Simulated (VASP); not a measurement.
# BaPbO3 (Imma) in VASP: single point with r2SCAN

Aim: the single point of BaPbO3 with r2SCAN.

Everything below comes from runs of VASP 6.6.1. Logs are shortened: lines on timing, memory, paths and dates and some standing lists are left out, and cuts for length are marked.

## (1) The cell of the first run

Symmetry: Imma, No. 74, orthorhombic system. Conventional cell: a = 6.007 Å, b = 8.476 Å, c = 6.063 Å, α = 90.00°, β = 90.00°, γ = 90.00°. Ba (site symmetry mm2) has 12 O at 2.72 to 3.34 Å and 8 Pb at 3.68 to 3.72 Å within 3.8 Å. Pb (site symmetry 2/m) has 6 O at 2.14 to 2.15 Å within 2.8 Å. Within 3.3 Å of O (site symmetry 2) lie 2 Pb at 2.15 Å and 4 Ba at 2.82 to 3.21 Å and 8 O at 3.00 to 3.08 Å. Within 2.8 Å of O (site symmetry mm2) lie 2 Pb at 2.14 Å and 1 Ba at 2.72 Å.

## (2) Single point, r2SCAN

Input file POSCAR:

```
BaPbO3
1.0
   -3.0035000000      4.2380000000      3.0315000000
    3.0035000000     -4.2380000000      3.0315000000
    3.0035000000      4.2380000000     -3.0315000000
Ba Pb O
2 2 6
Direct
    0.2467000000      0.9967000000      0.2500000000
    0.7533000000      0.0033000000      0.7500000000
    0.5000000000      0.5000000000      0.0000000000
    0.0000000000      0.5000000000      0.5000000000
    0.2187000000      0.5000000000      0.2187000000
    0.7813000000      0.0000000000      0.2813000000
    0.7813000000      0.5000000000      0.7813000000
    0.2187000000      0.0000000000      0.7187000000
    0.6953000000      0.4453000000      0.2500000000
    0.3047000000      0.5547000000      0.7500000000
```

Input file INCAR.step1:

```
SYSTEM = BaPbO3
  ALGO = Normal
  EDIFF = 1E-4
  ENCUT = 520
  GGA = PE
  ISMEAR = 0
  LASPH = .True.
  LCHARG = .False.
  LREAL = .False.
  LWAVE = .True.
  NBANDS = 53
  NELM = 60
  PREC = Accurate
  SIGMA = 0.1
```

Input file INCAR.step2:

```
SYSTEM = BaPbO3
  ALGO = Normal
  EDIFF = 1E-6
  ENCUT = 520
  ISIF = 2
  ISMEAR = 0
  ISTART = 1
  LASPH = .True.
  LCHARG = .True.
  LELF = .True.
  LMIXTAU = .True.
  LREAL = .False.
  LVHAR = .True.
  LWAVE = .False.
  METAGGA = R2SCAN
  NBANDS = 53
  NELM = 60
  PREC = Accurate
  SIGMA = 0.1
```

Input file KPOINTS:

```
k-points
0
Gamma
  4 4 4
  0 0 0
```

Potentials or basis: VASP PAW PBE potentials, release 64 (Ba_sv, Pb_d, O).

Run with:

```bash
$ cat potpaw_PBE.64/Ba_sv/POTCAR potpaw_PBE.64/Pb_d/POTCAR potpaw_PBE.64/O/POTCAR > POTCAR
$ cp INCAR.step1 INCAR
$ mpirun -np 1 vasp_std > vasp.out
$ cp INCAR.step2 INCAR
$ mpirun -np 1 vasp_std > vasp.out
```

OUTCAR:

```text
SYSTEM = BaPbO3
   EDIFF = 1E-6
   ENCUT = 520
   ISIF = 2
   ISMEAR = 0
   ISTART = 1
   LASPH = .True.
   LREAL = .False.
   METAGGA = R2SCAN
   NELM = 60
   PREC = Accurate

 ion  position               nearest neighbor table
   1  0.247  0.997  0.250-   9 2.72   6 2.82   7 2.82   8 2.82   5 2.82  10 3.02  10 3.02   5 3.21
                             8 3.21   7 3.21   6 3.21   9 3.34   4 3.68   3 3.68   3 3.68   4 3.68
   2  0.753  0.003  0.750-  10 2.72   8 2.82   7 2.82   5 2.82   6 2.82   9 3.02   9 3.02   7 3.21
                             6 3.21   5 3.21   8 3.21  10 3.34   3 3.68   3 3.68   4 3.68   4 3.68
   3  0.500  0.500  0.000-   9 2.14  10 2.14   7 2.15   5 2.15   6 2.15   8 2.15   2 3.68   1 3.68
                             2 3.68   1 3.68   1 3.68   2 3.68   1 3.72   2 3.72
   4  0.000  0.500  0.500-   9 2.14  10 2.14   8 2.15   5 2.15   7 2.15   6 2.15   2 3.68   2 3.68
                             1 3.68   1 3.68   1 3.68   2 3.68   2 3.72   1 3.72
   5  0.219  0.500  0.219-   3 2.15   4 2.15   1 2.82   2 2.82   2 3.21   1 3.21
   6  0.781  0.000  0.281-   4 2.15   3 2.15   1 2.82   2 2.82   2 3.21   1 3.21
   7  0.781  0.500  0.781-   3 2.15   4 2.15   1 2.82   2 2.82   2 3.21   1 3.21
   8  0.219  0.000  0.719-   3 2.15   4 2.15   2 2.82   1 2.82   1 3.21   2 3.21
   9  0.695  0.445  0.250-   3 2.14   4 2.14   1 2.72   2 3.02   2 3.02   1 3.34
  10  0.305  0.555  0.750-   3 2.14   4 2.14   2 2.72   1 3.02   1 3.02   2 3.34

  LATTYP: Found a body centered orthorhombic cell.
 ALAT       =     6.0070000000
 B/A-ratio  =     1.0093224571
 C/A-ratio  =     1.4110204761

  Lattice vectors:

 A1 = (   3.0035000000,  -4.2380000000,  -3.0315000000)
 A2 = (  -3.0035000000,  -4.2380000000,   3.0315000000)
 A3 = (  -3.0035000000,   4.2380000000,  -3.0315000000)

Analysis of symmetry for initial positions (statically):
=====================================================================
 Subroutine PRICEL returns:
 Original cell was already a primitive cell.

 Routine SETGRP: Setting up the symmetry group for a
 body centered orthorhombic supercell.

 Subroutine GETGRP returns: Found  8 space group operations
 (whereof  4 operations were pure point group operations)
 out of a pool of  8 trial point group operations.

The static configuration has the point symmetry C_2h.
 The point group associated with its full space group is D_2h.

Analysis of symmetry for dynamics (positions and initial velocities):
=====================================================================
 Subroutine PRICEL returns:
 Original cell was already a primitive cell.

 Routine SETGRP: Setting up the symmetry group for a
 body centered orthorhombic supercell.

 Subroutine GETGRP returns: Found  8 space group operations
 (whereof  4 operations were pure point group operations)
 out of a pool of  8 trial point group operations.

The dynamic configuration has the point symmetry C_2h.
 The point group associated with its full space group is D_2h.

 Subroutine INISYM returns: Found  8 space group operations
 (whereof  4 operations are pure point group operations),
 and found     1 'primitive' translations

----------------------------------------------------------------------------------------

                                     Primitive cell

  volume of cell :     154.3498

  direct lattice vectors                    reciprocal lattice vectors
    -3.003500000  4.238000000  3.031500000     0.000000000  0.117980179  0.164934851
     3.003500000 -4.238000000  3.031500000     0.166472449  0.000000000  0.164934851
     3.003500000  4.238000000 -3.031500000     0.166472449  0.117980179  0.000000000

  length of vectors
     6.014287032  6.014287032  6.014287032     0.202787642  0.234342871  0.204040189

  position of ions in fractional coordinates (direct lattice)
     0.246700000  0.996700000  0.250000000
     0.753300000  0.003300000  0.750000000
     0.500000000  0.500000000  0.000000000
     0.000000000  0.500000000  0.500000000
     0.218700000  0.500000000  0.218700000
     0.781300000  0.000000000  0.281300000
     0.781300000  0.500000000  0.781300000
     0.218700000  0.000000000  0.718700000
     0.695300000  0.445300000  0.250000000
     0.304700000  0.554700000  0.750000000

  ion indices of the primitive-cell ions
   primitive index   ion index
                 1           1
                 2           2
                 3           3
                 4           4
                 5           5
                 6           6
                 7           7
                 8           8
                 9           9
                10          10

----------------------------------------------------------------------------------------

 KPOINTS: k-points

Automatic generation of k-mesh.
 Grid dimensions read from file:
 generate k-points for:    4    4    4

 Generating k-lattice:

  Cartesian coordinates                     Fractional coordinates (reciprocal lattice)
     0.000000000  0.029495045  0.041233713     0.250000000  0.000000000  0.000000000
     0.041618112  0.000000000  0.041233713     0.000000000  0.250000000  0.000000000
     0.041618112  0.029495045  0.000000000     0.000000000  0.000000000  0.250000000

  Length of vectors
     0.050696910  0.058585718  0.051010047

  Shift w.r.t. Gamma in fractional coordinates (k-lattice)
     0.000000000  0.000000000  0.000000000

 Subroutine IBZKPT returns following result:
 ===========================================

 Found     18 irreducible k-points:

 Following reciprocal coordinates:
            Coordinates               Weight
  0.000000  0.000000  0.000000      1.000000
  0.250000  0.000000 -0.000000      4.000000
  0.500000  0.000000 -0.000000      2.000000
  0.000000  0.250000 -0.000000      4.000000
  0.250000  0.250000 -0.000000      8.000000
  0.500000  0.250000 -0.000000      8.000000
[... 10 lines left out ...]
 -0.250000 -0.250000  0.250000      2.000000
  0.500000  0.500000  0.500000      1.000000
   k-points           NKPTS =     18   k-points in BZ     NKDIM =     18   number of bands    NBANDS=     53
   number of dos      NEDOS =    301   number of ions     NIONS =     10
   total plane-waves  NPLWV = 110592
   dimension x,y,z NGX =    48 NGY =   48 NGZ =   48
   dimension x,y,z NGXF=    96 NGYF=   96 NGZF=   96
   ions per type =               2   2   6
   NGX,Y,Z   is equivalent  to a cutoff of  13.27, 13.27, 13.27 a.u.
   NGXF,Y,Z  is equivalent  to a cutoff of  26.54, 26.54, 26.54 a.u.
 SYSTEM =  BaPbO3
   PREC   = accura    normal or accurate (medium, high low for compatibility)
   ISTART =      1    job   : 0-new  1-cont  2-samecut
   ICHARG =      0    charge: 1-file 2-atom 10-const
   ISPIN  =      1    spin polarized calculation?
   LNONCOLLINEAR =      F non collinear calculations
   LSORBIT =      F    spin-orbit coupling
   LASPH  =      T    aspherical Exc in radial PAW
   ENCUT  =  520.0 eV  38.22 Ry    6.18 a.u.  11.18 11.18 11.18*2*pi/ulx,y,z
   NELM   =     60;   NELMIN=  2; NELMDL=  0     # of ELM steps
   EDIFF  = 0.1E-05   stopping-criterion for ELM
   LREAL  =      F    real-space projection
   EDIFFG = 0.1E-04   stopping-criterion for IOM
   NSW    =      0    number of steps for IOM
   IBRION =     -1    ionic relax: 0-MD 1-quasi-New 2-CG
   NFREE  =      0    steps in history (QN), initial steepest desc. (CG)
   ISIF   =      2    stress and relaxation
   ISYM   =      2    0-nonsym 1-usesym 2-fastsym
   POTIM  = 0.5000    time-step for ionic-motion
   TEBEG  =    0.0;   TEEND  =   0.0 temperature during run
   PSTRESS=    0.0 pullay stress
   NELECT =      84.0000    total number of electrons
   NUPDOWN=      -1.0000    fix difference up-down
   EMIN   =  10.00;   EMAX   =-10.00  energy-range for DOS
   EFERMI =   0.00;   METHOD = LEGACY
   ISMEAR =     0;   SIGMA  =   0.10  broadening in eV -4-tet -1-fermi 0-gaus
   EFERMI_NEDOS =   21; number of points for ismear=-14 and -15
   IALGO  =     38    algorithm
   IMIX   =      4    mixing-type and parameters
     AMIX     =   0.40;   BMIX     =  1.00
     AMIX_MAG =   1.60;   BMIX_MAG =  1.00
  volume/ion in A,a.u.               =      15.43       104.16
  Fermi-wavevector in a.u.,A,eV,Ry     =   1.336593  2.525795 24.306551  1.786481
  Thomas-Fermi vector in A             =   2.465208
   LORBIT       =      0    0 simple, 1 ext, 2 COOP (PROOUT), +10 PAW based schemes
   METAGGA = R2SCAN    functional components
   LHFCALC =     F    Hartree Fock is set to
   AEXX    =    0.0000 exact exchange contribution
   IVDW    =     0    specifies the selected vdW correction
   LEPSILON=     F    determine dielectric tensor
   LRPA    =     F    only Hartree local field effects (RPA)
 non-spin polarized calculation
 Gauss-broadening in eV      SIGMA  =   0.10
  energy-cutoff  :      520.00
  volume of cell :      154.35
 maximum number of plane-waves:      4171
 NGX is ok and might be reduce to    48
   NGX = 23   NGY = 23   NGZ = 23

 number of electron      84.0000016 magnetization

 Free energy of the ion-electron system (eV)
  ---------------------------------------------------
  ext. energy  EPLUGINS =         0.00000000
  ---------------------------------------------------
  free energy    TOTEN  =      -220.20710157 eV

  energy without entropy =     -220.20613160  energy(sigma->0) =     -220.20661659

 E-fermi :   3.5254     XC(G=0): -11.3470

 val. band max:        3.3874410701   @ k =   0.0000   0.0000   0.0000
 cond. band min:       3.6149892477   @ k =   0.0000   0.0000   0.0000
 fundamental gap:      0.2275481776
 Fermi energy:         3.5253700142

 k-point     1 :       0.0000    0.0000    0.0000
  band No.  band energies     occupation
      1     -22.4576      2.00000
      2     -22.3273      2.00000
      3     -15.2469      2.00000
      4     -15.1936      2.00000
      5     -15.0230      2.00000
      6     -14.0056      2.00000
[... 45 lines left out ...]
     52      11.4131      0.00000
     53      11.4163      0.00000

 k-point     2 :       0.2500    0.0000   -0.0000
  band No.  band energies     occupation
      1     -22.4345      2.00000
      2     -22.3428      2.00000
      3     -15.1337      2.00000
      4     -15.0863      2.00000
      5     -14.9501      2.00000
      6     -14.3343      2.00000
[... 45 lines left out ...]
     52      11.6283      0.00000
     53      12.1271      0.00000

 k-point     3 :       0.5000    0.0000   -0.0000
  band No.  band energies     occupation
      1     -22.3890      2.00000
      2     -22.3806      2.00000
      3     -14.8301      2.00000
      4     -14.7963      2.00000
      5     -14.7856      2.00000
      6     -14.7482      2.00000
[... 45 lines left out ...]
     52      11.6385      0.00000
     53      11.8866      0.00000
[... 729 lines left out ...]
 k-point    17 :      -0.2500   -0.2500    0.2500
  band No.  band energies     occupation
      1     -22.4057      2.00000
      2     -22.3636      2.00000
      3     -15.2378      2.00000
      4     -14.7902      2.00000
      5     -14.7434      2.00000
      6     -14.7395      2.00000
[... 45 lines left out ...]
     52      11.8258      0.00000
     53      11.8850      0.00000

 k-point    18 :       0.5000    0.5000    0.5000
  band No.  band energies     occupation
      1     -22.4032      2.00000
      2     -22.3596      2.00000
      3     -15.2440      2.00000
      4     -15.2225      2.00000
      5     -15.1658      2.00000
      6     -14.0904      2.00000
[... 45 lines left out ...]
     52      12.2708      0.00000
     53      12.3858      0.00000

------------------------ aborting loop because EDIFF is reached ----------------------------------------

  FORCE on cell =-STRESS in cart. coord.  units (eV):
  Direction    XX          YY          ZZ          XY          YZ          ZX
  --------------------------------------------------------------------------------------
  -------------------------------------------------------------------------------------
  Total        3.8915934      4.2265944      4.1871603      0.0000000     -0.0000000      0.0000000
  in kB       40.3953977     43.8727645     43.4634319      0.0000000     -0.0000000      0.0000000
  external PRESSURE =      42.5771980 kB  Pullay stress =       0.0000000 kB

 VOLUME and BASIS-vectors are now :
 -----------------------------------------------------------------------------
  energy-cutoff  :      520.00
  volume of cell :      154.35
      direct lattice vectors                 reciprocal lattice vectors
    -3.003500000  4.238000000  3.031500000     0.000000000  0.117980179  0.164934851
     3.003500000 -4.238000000  3.031500000     0.166472449  0.000000000  0.164934851
     3.003500000  4.238000000 -3.031500000     0.166472449  0.117980179  0.000000000

 POSITION                                       TOTAL-FORCE (eV/Angst)
 -----------------------------------------------------------------------------------
      3.00350     -2.11900      3.01149        -0.000000      0.000000      0.008530
      0.00000      6.35700      0.02001         0.000000      0.000000     -0.008530
      0.00000      0.00000      3.03150        -0.000000      0.000000     -0.000000
      3.00350      0.00000      0.00000        -0.000000      0.000000     -0.000000
      1.50175     -0.26530      1.51575        -0.000000     -0.011553     -0.000000
     -1.50175      4.50330      1.51575         0.000000      0.011553     -0.000000
      1.50175      4.50330      1.51575         0.000000      0.011553     -0.000000
      1.50175      3.97270     -1.51575        -0.000000     -0.011553     -0.000000
     -0.00000      2.11900      2.69985         0.000000     -0.000000     -0.117208
      3.00350      2.11900      0.33165        -0.000000     -0.000000      0.117208
 -----------------------------------------------------------------------------------
    total drift:                               -0.000000     -0.000000      0.000000

  FREE ENERGIE OF THE ION-ELECTRON SYSTEM (eV)
  ---------------------------------------------------
  free  energy   TOTEN  =      -220.2071015693 eV

  energy  without entropy=     -220.2061316019  energy(sigma->0) =     -220.20661659
```

Wall time 10 min (1 thread of Intel Xeon Platinum 8259CL at 2.50GHz (Skylake/Cascade Lake), shared host); peak memory 0.43 GiB.

What came out:

* Free energy: -220.2071 eV
* Pressure: 4.3 GPa
* Largest force: 0.117 eV/Å
* Band gap on the k mesh: 0.23 eV

Forces on the atoms (eV/Å):
```
Ba   0.000  0.000  0.009
Ba   0.000  0.000 -0.009
Pb   0.000  0.000  0.000
Pb   0.000  0.000  0.000
O    0.000 -0.012  0.000
O    0.000  0.012  0.000
O    0.000  0.012  0.000
O    0.000 -0.012  0.000
O    0.000  0.000 -0.117
O    0.000  0.000  0.117
```

Caveat: the cell stands under pressure; the PAW data sets were made with another functional, which shifts forces and pressure a little; spin-orbit coupling is left out, which moves the levels of the heavy elements.
